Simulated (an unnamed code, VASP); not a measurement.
# Cs4Bi8Br27 (V_Br hop (4.0 A)) in two plane-wave programs

Aim: how closely do two programs agree when they are given the same cell, functional and k mesh? The unnamed-code run is a path of several images between two structures; VASP solves one of them, and the two are compared there.

Method: plane waves, with VASP 6.6.1 beside it; PBEsol, in the unnamed code.

## 1. Starting point

The cell holds 39 atoms: 4 Cs, 8 Bi and 27 Br. Its edges and angles: a = 15.889 Å, b = 13.656 Å, c = 13.541 Å, α = 54.7°, β = 48.6°, γ = 41.9°. It derives from CsBi2Br7 (CsBi2Br7 (P-1)). Nearest the centre at fractional (0.708, 0.610, 0.336): Br14 at 2.05 Å, Br35 at 3.40 Å, Br22 at 3.44 Å, Br16 at 3.51 Å, Cs1 at 3.59 Å, Bi12 at 3.72 Å, Bi8 at 4.02 Å, Br30 at 4.13 Å. The cell carries charge +1.

## 2. The unnamed code: path of images, PBEsol

The unnamed code runs on its default PAW (the set named soft_2) files.

A single point takes one fixed geometry, so differences don't come from the geometry; what else differs is listed under the comparison.

Input file input.yaml:

```yaml
crystal:
  lattice:
    - [3.41404117, 11.67153597, 10.2267141]
    - [8.73043617, 2.29807372, 10.2463037]
    - [9.81184033, 9.33217347, -0.01173141]
  atoms:
    - { symbol: Cs, position: [0.37239282, 0.93478367, 0.47675514] }
    - { symbol: Cs, position: [0.8981913, 0.40709555, 0.98307368] }
    - { symbol: Cs, position: [0.10652562, 0.5867702, 0.02349685] }
    - { symbol: Cs, position: [0.58836547, 0.09344077, 0.53365282] }
    - { symbol: Bi, position: [0.20606897, 0.42759039, 0.43182986] }
    - { symbol: Bi, position: [0.69319345, 0.93221552, 0.94244446] }
    - { symbol: Bi, position: [0.30500759, 0.06663063, 0.06295722] }
    - { symbol: Bi, position: [0.81298138, 0.5695359, 0.56513568] }
    - { symbol: Bi, position: [0.16752046, 0.77116255, 0.53611268] }
    - { symbol: Bi, position: [0.67378232, 0.27423399, 0.02660144] }
    - { symbol: Bi, position: [0.33867094, 0.72639824, 0.96166041] }
    - { symbol: Bi, position: [0.83197575, 0.21566848, 0.46887073] }
    - { symbol: Br, position: [0.22536749, 0.20657556, 0.64390408] }
    - { symbol: Br, position: [0.71961382, 0.70283302, 0.14650409] }
    - { symbol: Br, position: [0.27227884, 0.29850541, 0.86050445] }
    - { symbol: Br, position: [0.78606383, 0.78250155, 0.35082381] }
    - { symbol: Br, position: [0.31112204, 0.48770911, 0.4779069] }
    - { symbol: Br, position: [0.80384546, 0.98354208, 0.99239222] }
    - { symbol: Br, position: [0.19670828, 0.01102542, 0.01393963] }
    - { symbol: Br, position: [0.47091713, 0.21223254, 0.28527173] }
    - { symbol: Br, position: [0.96736815, 0.70951112, 0.78771654] }
    - { symbol: Br, position: [0.02526284, 0.28612518, 0.21887177] }
    - { symbol: Br, position: [0.53012584, 0.79348032, 0.69848728] }
    - { symbol: Br, position: [0.09046282, 0.36263993, 0.39373401] }
    - { symbol: Br, position: [0.58622843, 0.86649404, 0.89273709] }
    - { symbol: Br, position: [0.40945203, 0.13584188, 0.11123318] }
    - { symbol: Br, position: [0.90062092, 0.64167083, 0.61159773] }
    - { symbol: Br, position: [0.1421887, 0.68021635, 0.20016309] }
    - { symbol: Br, position: [0.62805404, 0.18393191, 0.70468475] }
    - { symbol: Br, position: [0.3654766, 0.81384106, 0.29918122] }
    - { symbol: Br, position: [0.87908767, 0.30735308, 0.79434771] }
    - { symbol: Br, position: [0.32781744, 0.6172305, 0.65442185] }
    - { symbol: Br, position: [0.82471724, 0.11818906, 0.15824283] }
    - { symbol: Br, position: [0.17281937, 0.88301882, 0.84656694] }
    - { symbol: Br, position: [0.66515039, 0.3917137, 0.35094269] }
    - { symbol: Br, position: [0.02282492, 0.03513028, 0.60161121] }
    - { symbol: Br, position: [0.53700715, 0.53733255, 0.08682632] }
    - { symbol: Br, position: [0.48548446, 0.46498853, 0.88704244] }
    - { symbol: Br, position: [0.96450616, 0.9676435, 0.40260333] }
total_charge: 1
basis:
  ecutwfc: 420
  xc_grid: 2
hamiltonian:
  xc: pbesol
kpoints:
  mp_grid: { grid: [1, 1, 1], shift: [0.25, 0.25, 0.25] }
scf:
  occupations: { method: fixed }
  max_iter: 100
output:
  forces: true
neb:
  images: 7
  f_tol: 0.05
  climbing: true
  initial_path: linear
  max_iterations: 45
  order_check: false
  final_atoms:
    - { symbol: Cs, position: [0.37181953, 0.92536574, 0.49348717] }
    - { symbol: Cs, position: [0.91202247, 0.39415123, 0.95091666] }
    - { symbol: Cs, position: [0.11225275, 0.59214745, 0.02647243] }
    - { symbol: Cs, position: [0.60905661, 0.08544533, 0.51067535] }
    - { symbol: Bi, position: [0.19344706, 0.43554145, 0.43830403] }
    - { symbol: Bi, position: [0.68625585, 0.97870251, 0.89772619] }
    - { symbol: Bi, position: [0.30768886, 0.06451281, 0.06275696] }
    - { symbol: Bi, position: [0.80689466, 0.5688454, 0.55247143] }
    - { symbol: Bi, position: [0.16076362, 0.77429031, 0.53726484] }
    - { symbol: Bi, position: [0.66493476, 0.27590875, 0.03043971] }
    - { symbol: Bi, position: [0.33952444, 0.72563506, 0.963442] }
    - { symbol: Bi, position: [0.84312005, 0.23690301, 0.44555369] }
    - { symbol: Br, position: [0.22082516, 0.20735124, 0.64634509] }
    - { symbol: Br, position: [0.69336811, 0.52553366, 0.4970358] }
    - { symbol: Br, position: [0.28475411, 0.29591734, 0.8608482] }
    - { symbol: Br, position: [0.78596945, 0.79482148, 0.34461731] }
    - { symbol: Br, position: [0.3032226, 0.48792806, 0.48861644] }
    - { symbol: Br, position: [0.80008989, 0.98938724, 0.97932542] }
    - { symbol: Br, position: [0.20087336, 0.01270516, 0.01098109] }
    - { symbol: Br, position: [0.46939664, 0.2127667, 0.28923394] }
    - { symbol: Br, position: [0.95423338, 0.71588214, 0.8005398] }
    - { symbol: Br, position: [0.02425096, 0.30422602, 0.19541145] }
    - { symbol: Br, position: [0.53178093, 0.79196859, 0.70199782] }
    - { symbol: Br, position: [0.09370977, 0.364096, 0.38496745] }
    - { symbol: Br, position: [0.59038864, 0.86156193, 0.8978278] }
    - { symbol: Br, position: [0.42478077, 0.11705094, 0.11543775] }
    - { symbol: Br, position: [0.90737282, 0.6363546, 0.60849123] }
    - { symbol: Br, position: [0.1387911, 0.68902056, 0.20457467] }
    - { symbol: Br, position: [0.61902227, 0.21253095, 0.69620043] }
    - { symbol: Br, position: [0.36011224, 0.81427036, 0.30034348] }
    - { symbol: Br, position: [0.86487698, 0.31109122, 0.78595058] }
    - { symbol: Br, position: [0.32072109, 0.62026664, 0.6582664] }
    - { symbol: Br, position: [0.83381699, 0.11141521, 0.14427052] }
    - { symbol: Br, position: [0.16782196, 0.88726877, 0.85334155] }
    - { symbol: Br, position: [0.67633421, 0.38126239, 0.33681767] }
    - { symbol: Br, position: [0.02254018, 0.04087149, 0.59544554] }
    - { symbol: Br, position: [0.53842572, 0.53421964, 0.08926197] }
    - { symbol: Br, position: [0.46978001, 0.46666869, 0.90054858] }
    - { symbol: Br, position: [0.96700377, 0.9684887, 0.40480027] }
```

On the command line:

```
dft run input.yaml --threads 4 --pin off --max-ram 7536MiB --backend cpu --events-out ev --progress --plain --runs-dir out
```

Numbers of over 12 decimals in the logs are rounded to 6 here.

The log of the run:

```text
Warning: neb: disabling space-group detection — the band's intermediate images generally break the endpoint symmetry, so the full k-mesh is solved, and no spatial operation symmetrises the density, except that a semilocal band can use its path's symmetry ahead of convergence
Engine: dft, x86_64-unknown-linux-gnu
Pseudopotentials: kind: paw
Pseudopotential: Cs, paw, valence charge 9, recommended cutoff 420 eV (normal), Cs.paw
Pseudopotential: Bi, paw, valence charge 15, recommended cutoff 420 eV (normal), Bi.paw
Pseudopotential: Br, paw, valence charge 7, recommended cutoff 420 eV (normal), Br.paw
Functional definition: PBEsol
  exchange = pbesol_x
  correlation = pbesol_c
parallel-image band execution: 2 concurrent image workers
NEB image 0
Crystal: 39 atoms, lattice volume = 1450.666 Å³
Basis set: ecut = 420 eV, 28361 PW (Γ), exchange–correlation on 216×192×192 points (8 copies of the dense FFT grid, shifted against one another)
Bands: 211, of which v1, the nominal top of the filled ones, is band 172 counted from 1 (171 counted from 0)
Symmetry: 1 space group operations
k-points: 1
Non-local potential: Cs, projectors of the file, l = 0: 3, l = 1: 2, l = 2: 2, l = 3: 2
Non-local potential: Bi, projectors of the file, l = 0: 2, l = 1: 2, l = 2: 2, l = 3: 2
Non-local potential: Br, projectors of the file, l = 0: 2, l = 1: 2, l = 2: 2
PAW form: soft (Blöchl's): semilocal exchange-correlation on the pseudo side does not see the compensation charge
PAW frozen core: Cs, regenerated for the run's functional, and the local potential with it (the file was generated under x = pbe(κ = 0.804, μ = 0.219515), c = pbe(β = 0.066725))
PAW frozen core: Bi, regenerated for the run's functional, and the local potential with it (the file was generated under x = pbe(κ = 0.804, μ = 0.219515), c = pbe(β = 0.066725))
PAW frozen core: Br, regenerated for the run's functional, and the local potential with it (the file was generated under x = pbe(κ = 0.804, μ = 0.219515), c = pbe(β = 0.066725))
PAW one-centre angular grid: Cs, 194 points (default); XC on 64 Gauss nodes
PAW one-centre angular grid: Bi, 590 points (default); XC on 64 Gauss nodes
PAW one-centre angular grid: Br, 110 points (default); XC on 64 Gauss nodes
Initial density: superposition of atomic densities (neutral atoms scaled as one to the charged cell's electrons: chi_scale 0, normalization atom), corrected by the library's trained network
Initial wavefunctions: pseudopotential atomic-orbital guess
Functional: x = pbesol(κ = 0.804, μ = 0.123457), c = pbesol(β = 0.046)
SCF iter   1: F=—  HF=-194205.241451 eV  |F-HF|=—  |Δ(HF+E_count)|=         —  Δρ=3.13e-3  dr2=4.22e-1  ethr=1.77e-3  ⟨swp⟩=7.0  Hψ=735  notcnv=0  defer=34
preconditioner: auto → Resta (q_TF=auto, 2.146 Å⁻¹)  ε∞=3.4  [insulator: Δε(μ)=2.425 eV  Ē_g=9.982 eV  n_scr=250 (ndim 8)  ℏωp=15.6 eV  f_vac=0.063  ε∞_Penn≈3.4]
SCF iter   2: F=—  HF=-194205.151981 eV  |F-HF|=—  |Δ(HF+E_count)|=   8.95e-2  Δρ=1.13e-3  dr2=4.16e-2  ethr=1.23e-4  ⟨swp⟩=3.0  Hψ=335  notcnv=0  defer=37
SCF iter   3: F=—  HF=-194205.141377 eV  |F-HF|=—  |Δ(HF+E_count)|=   1.06e-2  Δρ=3.78e-4  dr2=3.37e-3  ethr=1.21e-5  ⟨swp⟩=3.0  Hψ=356  notcnv=0  defer=37
SCF iter   4: F=—  HF=-194205.141033 eV  |F-HF|=—  |Δ(HF+E_count)|=   3.44e-4  Δρ=1.00e-4  dr2=4.79e-4  ethr=9.80e-7  ⟨swp⟩=2.0  Hψ=276  notcnv=0  defer=37
SCF iter   5: F=—  HF=-194205.141111 eV  |F-HF|=—  |Δ(HF+E_count)|=   7.89e-5  Δρ=3.99e-5  dr2=7.59e-5  ethr=1.39e-7  ⟨swp⟩=2.0  Hψ=283  notcnv=0  defer=37
SCF iter   6: F=—  HF=-194205.141845 eV  |F-HF|=—  |Δ(HF+E_count)|=   7.34e-4  Δρ=1.93e-5  dr2=1.88e-5  ethr=2.21e-8  ⟨swp⟩=2.0  Hψ=333  notcnv=0  defer=34
SCF iter   7: F=—  HF=-194205.141850 eV  |F-HF|=—  |Δ(HF+E_count)|=   4.59e-6  Δρ=6.60e-6  dr2=1.63e-6  ethr=5.46e-9  ⟨swp⟩=2.0  Hψ=304  notcnv=0  defer=35
SCF iter   8: F=—  HF=-194205.141852 eV  |F-HF|=—  |Δ(HF+E_count)|=   2.44e-6  Δρ=2.55e-6  dr2=2.92e-7  ethr=4.74e-10  ⟨swp⟩=2.0  Hψ=309  notcnv=0  defer=36
SCF iter   9: F=-194205.141852 eV  HF=-194205.141852 eV  |F-HF|=3.16e-8  |Δ(HF+E_count)|=   3.58e-7  Δρ=1.04e-6  dr2=4.21e-8  ethr=2.91e-11  ⟨swp⟩=5.0  Hψ=688  notcnv=0
SCF 1 converged in 9 iterations: F = -194205.141852 eV  dr2 = 4.21e-8
  greatest PAW one-centre occupation: 0.990 electrons in one spin orbital (limit 2), on the Bi atom at site 6 (counted from 0), in its partial waves of l = 2
NSCF: frozen V_eff on 1 k-points
NEB image 8
SCF iter   1: F=—  HF=-194205.515069 eV  |F-HF|=—  |Δ(HF+E_count)|=         —  Δρ=3.15e-3  dr2=4.56e-1  ethr=1.77e-3  ⟨swp⟩=6.0  Hψ=728  notcnv=0  defer=35
preconditioner: auto → Resta (q_TF=auto, 2.146 Å⁻¹)  ε∞=3.4  [insulator: Δε(μ)=2.520 eV  Ē_g=9.984 eV  n_scr=250 (ndim 8)  ℏωp=15.6 eV  f_vac=0.067  ε∞_Penn≈3.4]
[...]
E_ewald      = -18117.412436
  E_core_change = 3.785957  (= ΣΔE_core)
  E_smearing   = -0.000000  (= −TS)
  E_closure    = -0.000000  (closes the sum)
  E_deformation_potential = 9.682375  (in the stress; not in F)
  Σ components = -194204.577970   (vs F -194204.577970, Δ=0.00e0)
--- Forces (eV/Å), atoms counted from 1 ---
  atom   1  Cs     0.00230989    -0.00032301    -0.00226883
  atom   2  Cs    -0.00062019    -0.00078039     0.00025860
  atom   3  Cs     0.00353470     0.00427030    -0.00391784
  atom   4  Cs    -0.00374519     0.00100824    -0.00066567
  atom   5  Bi    -0.00397739    -0.00325991    -0.00759833
  atom   6  Bi     0.00323499     0.00147818     0.00183476
  atom   7  Bi    -0.00556569     0.00062124    -0.00020093
  atom   8  Bi    -0.00591998     0.00868268    -0.00741420
  atom   9  Bi     0.00088539    -0.00307097     0.00141334
  atom  10  Bi     0.00349854    -0.00137090     0.00119884
  atom  11  Bi     0.00586146     0.00021931    -0.00347543
  atom  12  Bi    -0.00749948     0.00492364     0.00252240
  atom  13  Br    -0.00343302    -0.00257160     0.00283440
  atom  14  Br    -0.00273780    -0.00174353     0.01077690
  atom  15  Br     0.00270351     0.00361471     0.00063074
  atom  16  Br     0.00076894    -0.00522388    -0.00284746
  atom  17  Br     0.00508923     0.00184143    -0.00081745
  atom  18  Br    -0.00352301    -0.00029399    -0.00218206
  atom  19  Br    -0.00030225    -0.00008063     0.00355605
  atom  20  Br     0.00427126     0.00119102    -0.00173382
  atom  21  Br    -0.00012824    -0.00138228    -0.00202433
  atom  22  Br     0.00263666    -0.00279338    -0.00399713
  atom  23  Br     0.00563408     0.00050376     0.00038928
  atom  24  Br     0.00020528    -0.00170632     0.00477720
[...]
atom  32  Br     0.00209555     0.00014084    -0.00200554
  atom  33  Br    -0.00225740    -0.00076921     0.00246896
  atom  34  Br    -0.00068596    -0.00265967     0.00066783
  atom  35  Br    -0.00093733     0.00391009     0.00328802
  atom  36  Br    -0.00026914     0.00155178     0.00578738
  atom  37  Br    -0.00402822     0.00090904     0.00069686
  atom  38  Br    -0.00020338    -0.00093385    -0.00092999
  atom  39  Br     0.00089316    -0.00795310    -0.00134885
  max |Σ_I F_I| component: 4.04e-5 eV/Å
--- Band table (eV) ---
  k-point 0: bands = [... 168 lower, 2.4376, 2.4934, 2.5906, 2.6372, 4.9780, 5.3687, 5.4163, 5.5610, ... 35 higher]
this run last wrote the band of iteration 15 to <dir>; this run last wrote the band within `neb.f_tol` of iteration 13 to <dir>
--- NEB band (9 images, 15 band iterations, 748 SCF iterations) ---
  forward barrier  = 0.563882 eV
  backward barrier = 0.828412 eV
  climbing image's point = of an order that was not read
  energies are F+E_penalty+E_count in eV, relative to image 0
  image     s (Å)  Δ vs image 0  max|band force component| (eV/Å)
      0    0.0000      0.000000                                 —
      1    1.2049      0.078398                          6.211e-3
      2    2.4098      0.288818                          2.283e-2
  *   3    3.6147      0.563882                          8.363e-3
      4    4.4509      0.453793                          3.106e-2
      5    5.2872      0.226315                          2.612e-2
      6    6.1236     -0.060033                          1.723e-2
      7    6.9599     -0.216162                          5.432e-3
      8    7.7963     -0.264530                                 —
  climbing-image geometry (image 3):
  cell:  # Å, volume = 1450.6662 Å³
    - [3.41404117, 11.67153597, 10.2267141]
    - [8.73043617, 2.29807372, 10.2463037]
    - [9.81184033, 9.33217347, -0.01173141]
  atoms:
    - { symbol: Cs, position: [0.367804, 0.921373, 0.480920] }
    - { symbol: Cs, position: [0.931089, 0.394445, 0.914631] }
    - { symbol: Cs, position: [0.110769, 0.605542, 0.016758] }
    - { symbol: Cs, position: [0.559373, 0.086414, 0.592803] }
    - { symbol: Bi, position: [0.200717, 0.436695, 0.417172] }
    - { symbol: Bi, position: [0.696948, 0.905302, 0.989358] }
    - { symbol: Bi, position: [0.301392, 0.053439, 0.085986] }
    - { symbol: Bi, position: [0.803066, 0.632672, 0.476587] }
    - { symbol: Bi, position: [0.165347, 0.749296, 0.557720] }
    - { symbol: Bi, position: [0.669321, 0.294747, 0.000895299] }
    - { symbol: Bi, position: [0.350064, 0.733219, 0.937424] }
    - { symbol: Bi, position: [0.834551, 0.191998, 0.489228] }
    - { symbol: Br, position: [0.214957, 0.208119, 0.622194] }
    - { symbol: Br, position: [0.740096, 0.692144, 0.266208] }
    - { symbol: Br, position: [0.269362, 0.290527, 0.887709] }
    - { symbol: Br, position: [0.798611, 0.869153, 0.324308] }
    - { symbol: Br, position: [0.294881, 0.473531, 0.505469] }
    - { symbol: Br, position: [0.816031, 0.988833, 0.976409] }
    - { symbol: Br, position: [0.211820, 0.00989671, 0.00221575] }
    - { symbol: Br, position: [0.473212, 0.225676, 0.271371] }
    - { symbol: Br, position: [0.961413, 0.689474, 0.824151] }
    - { symbol: Br, position: [0.00741327, 0.269111, 0.241491] }
    - { symbol: Br, position: [0.530247, 0.809902, 0.661166] }
    - { symbol: Br, position: [0.091886, 0.394755, 0.347917] }
    - { symbol: Br, position: [0.586315, 0.839340, 0.939471] }
    - { symbol: Br, position: [0.410131, 0.115225, 0.139017] }
    - { symbol: Br, position: [0.899661, 0.633640, 0.592868] }
    - { symbol: Br, position: [0.155373, 0.697593, 0.182935] }
    - { symbol: Br, position: [0.647220, 0.128235, 0.767847] }
    - { symbol: Br, position: [0.358785, 0.788570, 0.311318] }
    - { symbol: Br, position: [0.840467, 0.352464, 0.746195] }
    - { symbol: Br, position: [0.335224, 0.598329, 0.663669] }
    - { symbol: Br, position: [0.840887, 0.143148, 0.106501] }
    - { symbol: Br, position: [0.164847, 0.904598, 0.840686] }
    - { symbol: Br, position: [0.652093, 0.345363, 0.398597] }
    - { symbol: Br, position: [0.033122, 0.017565, 0.606200] }
    - { symbol: Br, position: [0.539604, 0.547263, 0.069804] }
    - { symbol: Br, position: [0.467643, 0.477961, 0.880474] }
    - { symbol: Br, position: [0.961053, 0.943334, 0.430237] }
```

Wall time 12 min (4 threads of Intel Xeon Platinum 8488C (Sapphire Rapids), shared host); peak memory 4.7 GiB.

In the SCF lines HF is the Harris–Foulkes energy and dr2 the Hartree energy of the density residual, in eV; the loop may stop once dr2 is under the threshold and the program's other checks hold. Hψ counts applications of the Hamiltonian.

[end of part 1 of 3]

[Lines on the potential files, build, host, timing and source positions are cut from VASP's logs without a mark.]

[Logs are printed without paths, hosts, clocks, repeated set-up lines and the standing remarks that a program may print on its own settings, such as how far it seeks lower states.]

[Hosts, paths, dates, database ids (printed as entryN), source tags and the programs' standing remarks are cut or masked in the printed files.]

[VASP runs that did not converge can be left out without a line of their own.]
